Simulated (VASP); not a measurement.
# CuPd (Pm-3m) in VASP: single point with PBEsol

Aim: the single point of CuPd with PBEsol.

Everything below comes from runs of VASP 6.6.1. Logs are shortened: lines on timing, memory, paths and dates and some standing lists are left out, and cuts for length are marked.

### 1 The cell of the first run

The structure is cubic, space group Pm-3m (No. 221). Conventional cell: a = 2.961 Å, b = 2.961 Å, c = 2.961 Å, α = 90.00°, β = 90.00°, γ = 90.00°. Within 3.4 Å of Cu (site symmetry m-3m) lie 8 Pd at 2.56 Å and 6 Cu at 2.96 Å. Pd (site symmetry m-3m) has 8 Cu at 2.56 Å and 6 Pd at 2.96 Å within 3.4 Å.

### 2 Single point, PBEsol

The input, POSCAR:

```
CuPd
1.0
    2.9614694014      0.0000000000      0.0000000000
    0.0000000000      2.9614694014      0.0000000000
    0.0000000000      0.0000000000      2.9614694014
Cu Pd
1 1
Direct
    0.0000000000      0.0000000000      0.0000000000
    0.5000000000      0.5000000000      0.5000000000
```

The input, INCAR.step1:

```
PREC = Accurate ; ENCUT = 520
EDIFF = 1E-7 ; ISMEAR = 0
SIGMA = 0.1 ; LREAL = F
LASPH = T ; NELM = 100
ALGO = Normal ; ISIF = 2
LWAVE = F ; LCHARG = T
LMAXMIX = 4 ; GGA = PS
NBANDS = 18
```

The input, KPOINTS.step1:

```
Automatic mesh
0
Gamma
  14 14 14
```

The input, INCAR.step2:

```
PREC = Accurate ; ENCUT = 520
EDIFF = 1E-7 ; ISMEAR = -5
SIGMA = 0.1 ; LREAL = F
LASPH = T ; NELM = 100
ALGO = Normal ; ISIF = 2
LWAVE = F ; LCHARG = F
LMAXMIX = 4 ; GGA = PS
LORBIT = 10 ; NEDOS = 1001
ICHARG = 11
```

The input, KPOINTS.step2:

```
Automatic mesh
0
Gamma
  21 21 21
```

Potentials or basis: VASP PAW PBE potentials, release 64 (Cu, Pd).

Launch:

```sh
$ cat potpaw_PBE.64/Cu/POTCAR potpaw_PBE.64/Pd/POTCAR > POTCAR
$ cp INCAR.step1 INCAR
$ cp KPOINTS.step1 KPOINTS
$ mpirun -np 1 vasp_std > vasp.out
$ cp INCAR.step2 INCAR
$ cp KPOINTS.step2 KPOINTS
$ mpirun -np 1 vasp_std > vasp.out
```

OUTCAR:

```text
PREC = Accurate
   ENCUT = 520
   EDIFF = 1E-7
   ISMEAR = -5
   LREAL = F
   LASPH = T
   NELM = 100
   ISIF = 2
   GGA = PS
   LORBIT = 10
   ICHARG = 11

 ion  position               nearest neighbor table
   1  0.000  0.000  0.000-   2 2.56   2 2.56   2 2.56   2 2.56   2 2.56   2 2.56   2 2.56   2 2.56

   2  0.500  0.500  0.500-   1 2.56   1 2.56   1 2.56   1 2.56   1 2.56   1 2.56   1 2.56   1 2.56

  LATTYP: Found a simple cubic cell.
 ALAT       =     2.9614694014

  Lattice vectors:

 A1 = (   2.9614694014,   0.0000000000,   0.0000000000)
 A2 = (   0.0000000000,   2.9614694014,   0.0000000000)
 A3 = (   0.0000000000,   0.0000000000,   2.9614694014)

Analysis of symmetry for initial positions (statically):
=====================================================================
 Subroutine PRICEL returns:
 Original cell was already a primitive cell.

 Routine SETGRP: Setting up the symmetry group for a
 simple cubic supercell.

 Subroutine GETGRP returns: Found 48 space group operations
 (whereof 48 operations were pure point group operations)
 out of a pool of 48 trial point group operations.

The static configuration has the point symmetry O_h .

Analysis of symmetry for dynamics (positions and initial velocities):
=====================================================================
 Subroutine PRICEL returns:
 Original cell was already a primitive cell.

 Routine SETGRP: Setting up the symmetry group for a
 simple cubic supercell.

 Subroutine GETGRP returns: Found 48 space group operations
 (whereof 48 operations were pure point group operations)
 out of a pool of 48 trial point group operations.

The dynamic configuration has the point symmetry O_h .

 Subroutine INISYM returns: Found 48 space group operations
 (whereof 48 operations are pure point group operations),
 and found     1 'primitive' translations

----------------------------------------------------------------------------------------

                                     Primitive cell

  volume of cell :      25.9730

  direct lattice vectors                    reciprocal lattice vectors
     2.961469401  0.000000000  0.000000000     0.337670212  0.000000000  0.000000000
     0.000000000  2.961469401  0.000000000     0.000000000  0.337670212  0.000000000
     0.000000000  0.000000000  2.961469401     0.000000000  0.000000000  0.337670212

  length of vectors
     2.961469401  2.961469401  2.961469401     0.337670212  0.337670212  0.337670212

  position of ions in fractional coordinates (direct lattice)
     0.000000000  0.000000000  0.000000000
     0.500000000  0.500000000  0.500000000

  ion indices of the primitive-cell ions
   primitive index   ion index
                 1           1
                 2           2

----------------------------------------------------------------------------------------

 KPOINTS: Automatic mesh

Automatic generation of k-mesh.
 Grid dimensions read from file:
 generate k-points for:   21   21   21

 Generating k-lattice:

  Cartesian coordinates                     Fractional coordinates (reciprocal lattice)
     0.016079534  0.000000000  0.000000000     0.047619048  0.000000000  0.000000000
     0.000000000  0.016079534  0.000000000     0.000000000  0.047619048  0.000000000
     0.000000000  0.000000000  0.016079534     0.000000000  0.000000000  0.047619048

  Length of vectors
     0.016079534  0.016079534  0.016079534

  Shift w.r.t. Gamma in fractional coordinates (k-lattice)
     0.000000000  0.000000000  0.000000000

 TETIRR: Found   4601 inequivalent tetrahedra from    55566

 Subroutine IBZKPT returns following result:
 ===========================================

 Found    286 irreducible k-points:

 Following reciprocal coordinates:
            Coordinates               Weight
  0.000000  0.000000  0.000000      1.000000
  0.047619  0.000000  0.000000      6.000000
  0.095238  0.000000  0.000000      6.000000
  0.142857  0.000000  0.000000      6.000000
  0.190476  0.000000  0.000000      6.000000
  0.238095  0.000000  0.000000      6.000000
[... 16 lines left out ...]
  0.142857  0.095238  0.000000     24.000000
  0.190476  0.095238  0.000000     24.000000
 [... further k-points ...]
   k-points           NKPTS =    286   k-points in BZ     NKDIM =    286   number of bands    NBANDS=     14
   number of dos      NEDOS =   1001   number of ions     NIONS =      2
   total plane-waves  NPLWV =  13824
   dimension x,y,z NGX =    24 NGY =   24 NGZ =   24
   dimension x,y,z NGXF=    48 NGYF=   48 NGZF=   48
   ions per type =               1   1
   NGX,Y,Z   is equivalent  to a cutoff of  13.47, 13.47, 13.47 a.u.
   NGXF,Y,Z  is equivalent  to a cutoff of  26.95, 26.95, 26.95 a.u.
 SYSTEM =  unknown system
   PREC   = accura    normal or accurate (medium, high low for compatibility)
   ISTART =      0    job   : 0-new  1-cont  2-samecut
   ICHARG =     11    charge: 1-file 2-atom 10-const
   ISPIN  =      1    spin polarized calculation?
   LNONCOLLINEAR =      F non collinear calculations
   LSORBIT =      F    spin-orbit coupling
   LASPH  =      T    aspherical Exc in radial PAW
   ENCUT  =  520.0 eV  38.22 Ry    6.18 a.u.   5.51  5.51  5.51*2*pi/ulx,y,z
   NELM   =    100;   NELMIN=  2; NELMDL=  0     # of ELM steps
   EDIFF  = 0.1E-06   stopping-criterion for ELM
   LREAL  =      F    real-space projection
   EDIFFG = 0.1E-05   stopping-criterion for IOM
   NSW    =      0    number of steps for IOM
   IBRION =     -1    ionic relax: 0-MD 1-quasi-New 2-CG
   NFREE  =      0    steps in history (QN), initial steepest desc. (CG)
   ISIF   =      2    stress and relaxation
   ISYM   =      2    0-nonsym 1-usesym 2-fastsym
   POTIM  = 0.5000    time-step for ionic-motion
   TEBEG  =    0.0;   TEEND  =   0.0 temperature during run
   PSTRESS=    0.0 pullay stress
   NELECT =      21.0000    total number of electrons
   NUPDOWN=      -1.0000    fix difference up-down
   EMIN   =  10.00;   EMAX   =-10.00  energy-range for DOS
   EFERMI =   0.00;   METHOD = LEGACY
   ISMEAR =    -5;   SIGMA  =   0.10  broadening in eV -4-tet -1-fermi 0-gaus
   EFERMI_NEDOS =   21; number of points for ismear=-14 and -15
   IALGO  =     38    algorithm
   IMIX   =      4    mixing-type and parameters
     AMIX     =   0.40;   BMIX     =  1.00
     AMIX_MAG =   1.60;   BMIX_MAG =  1.00
  volume/ion in A,a.u.               =      12.99        87.64
  Fermi-wavevector in a.u.,A,eV,Ry     =   1.525132  2.882081 31.647514  2.326027
  Thomas-Fermi vector in A             =   2.633344
   LORBIT       =     10    0 simple, 1 ext, 2 COOP (PROOUT), +10 PAW based schemes
   GGA     = PS    functional components
   LHFCALC =     F    Hartree Fock is set to
   AEXX    =    0.0000 exact exchange contribution
   IVDW    =     0    specifies the selected vdW correction
   LEPSILON=     F    determine dielectric tensor
   LRPA    =     F    only Hartree local field effects (RPA)
 non-spin polarized calculation
 Fermi weights with tetrahedron method with Bloechl corrections
  energy-cutoff  :      520.00
  volume of cell :       25.97
 maximum number of plane-waves:       739
 NGX is ok and might be reduce to    24

 number of electron      21.0000021 magnetization

 Free energy of the ion-electron system (eV)
  ---------------------------------------------------
  ext. energy  EPLUGINS =         0.00000000
  ---------------------------------------------------
  free energy    TOTEN  =       -10.49363067 eV

  energy without entropy =      -10.49363067  energy(sigma->0) =      -10.49363067

 E-fermi :   8.5253     XC(G=0): -13.2906

 val. band max:        8.5839564692   @ k =   0.4762   0.4762   0.0000
 cond. band min:       8.5128931623   @ k =   0.4286   0.3333   0.0000
 fundamental gap:     -0.0710633069
 Fermi energy:         8.5253221779

 k-point     1 :       0.0000    0.0000    0.0000
  band No.  band energies     occupation
      1       0.5643      2.00000
      2       3.8719      2.00000
      3       3.8719      2.00000
      4       6.0520      2.00000
      5       6.0520      2.00000
      6       6.0520      2.00000
      7       7.4320      2.00000
      8       7.4320      2.00000
      9       8.4486      2.00000
     10       8.4486      2.00000
     11       8.4486      2.00000
     12      17.5914      0.00000
     13      17.5914      0.00000
     14      17.5914      0.00000

 k-point     2 :       0.0476    0.0000    0.0000
  band No.  band energies     occupation
      1       0.6091      2.00000
      2       3.8900      2.00000
      3       3.8954      2.00000
      4       6.0515      2.00000
      5       6.0515      2.00000
      6       6.0638      2.00000
      7       7.4132      2.00000
      8       7.4396      2.00000
      9       8.4049      2.00000
     10       8.4049      2.00000
     11       8.4355      2.00000
     12      17.3018      0.00000
     13      17.6852      0.00000
     14      17.6852      0.00000
[... 343 lines left out ...]
      1       1.1318      2.00000
      2       4.1029      2.00000
      3       4.1570      2.00000
      4       5.9222      2.00000
      5       6.0352      2.00000
      6       6.3275      2.00000
      7       7.2833      2.00000
      8       7.4640      2.00000
      9       7.8099      2.00000
     10       7.9293      2.00000
     11       8.4431      2.00000
     12      15.8653      0.00000
     13      17.3093      0.00000
     14      18.7156      0.00000

 k-point    24 :       0.1905    0.0952    0.0000
  band No.  band energies     occupation
      1       1.4236      2.00000
      2       4.2138      2.00000
      3       4.2958      2.00000
      4       5.8949      2.00000
      5       6.0295      2.00000
      6       6.4346      2.00000
      7       7.1795      2.00000
      8       7.5113      2.00000
      9       7.5728      2.00000
     10       7.7094      2.00000
     11       8.3925      2.00000
     12      14.7818      0.00000
     13      17.8164      0.00000
     14      19.2622      0.00000

 [... further k-points ...]

------------------------ aborting loop because EDIFF is reached ----------------------------------------

  FORCE on cell =-STRESS in cart. coord.  units (eV):
  Direction    XX          YY          ZZ          XY          YZ          ZX
  --------------------------------------------------------------------------------------
  -------------------------------------------------------------------------------------
  Total        0.3731190      0.3731190      0.3731190      0.0000000      0.0000000     -0.0000000
  in kB       23.0163369     23.0163369     23.0163369      0.0000000      0.0000000     -0.0000000
  external PRESSURE =      23.0163369 kB  Pullay stress =       0.0000000 kB

 VOLUME and BASIS-vectors are now :
 -----------------------------------------------------------------------------
  energy-cutoff  :      520.00
  volume of cell :       25.97
      direct lattice vectors                 reciprocal lattice vectors
     2.961469401  0.000000000  0.000000000     0.337670212  0.000000000  0.000000000
     0.000000000  2.961469401  0.000000000     0.000000000  0.337670212  0.000000000
     0.000000000  0.000000000  2.961469401     0.000000000  0.000000000  0.337670212

 POSITION                                       TOTAL-FORCE (eV/Angst)
 -----------------------------------------------------------------------------------
      0.00000      0.00000      0.00000         0.000000      0.000000      0.000000
      1.48073      1.48073      1.48073         0.000000      0.000000      0.000000
 -----------------------------------------------------------------------------------
    total drift:                                0.000000      0.000000     -0.000000

  FREE ENERGIE OF THE ION-ELECTRON SYSTEM (eV)
  ---------------------------------------------------
  free  energy   TOTEN  =       -10.4936306674 eV

  energy  without entropy=      -10.4936306674  energy(sigma->0) =      -10.49363067

 total charge

# of ion       s       p       d       tot
------------------------------------------
    1        0.453   0.368   9.186  10.007
    2        0.473   0.496   8.572   9.542
--------------------------------------------------
tot          0.926   0.865  17.758  19.549
```

It took 2.8 min on 1 thread of Intel Xeon 8259CL, shared host; peak memory 0.24 GiB.

What came out:

```
Valence electrons inside the program's atomic spheres : Cu 10.01; Pd 9.54
```

Caveat: the PAW data sets were made with another functional, which shifts forces and pressure a little; tetrahedron occupations give inexact forces and stress in metals.
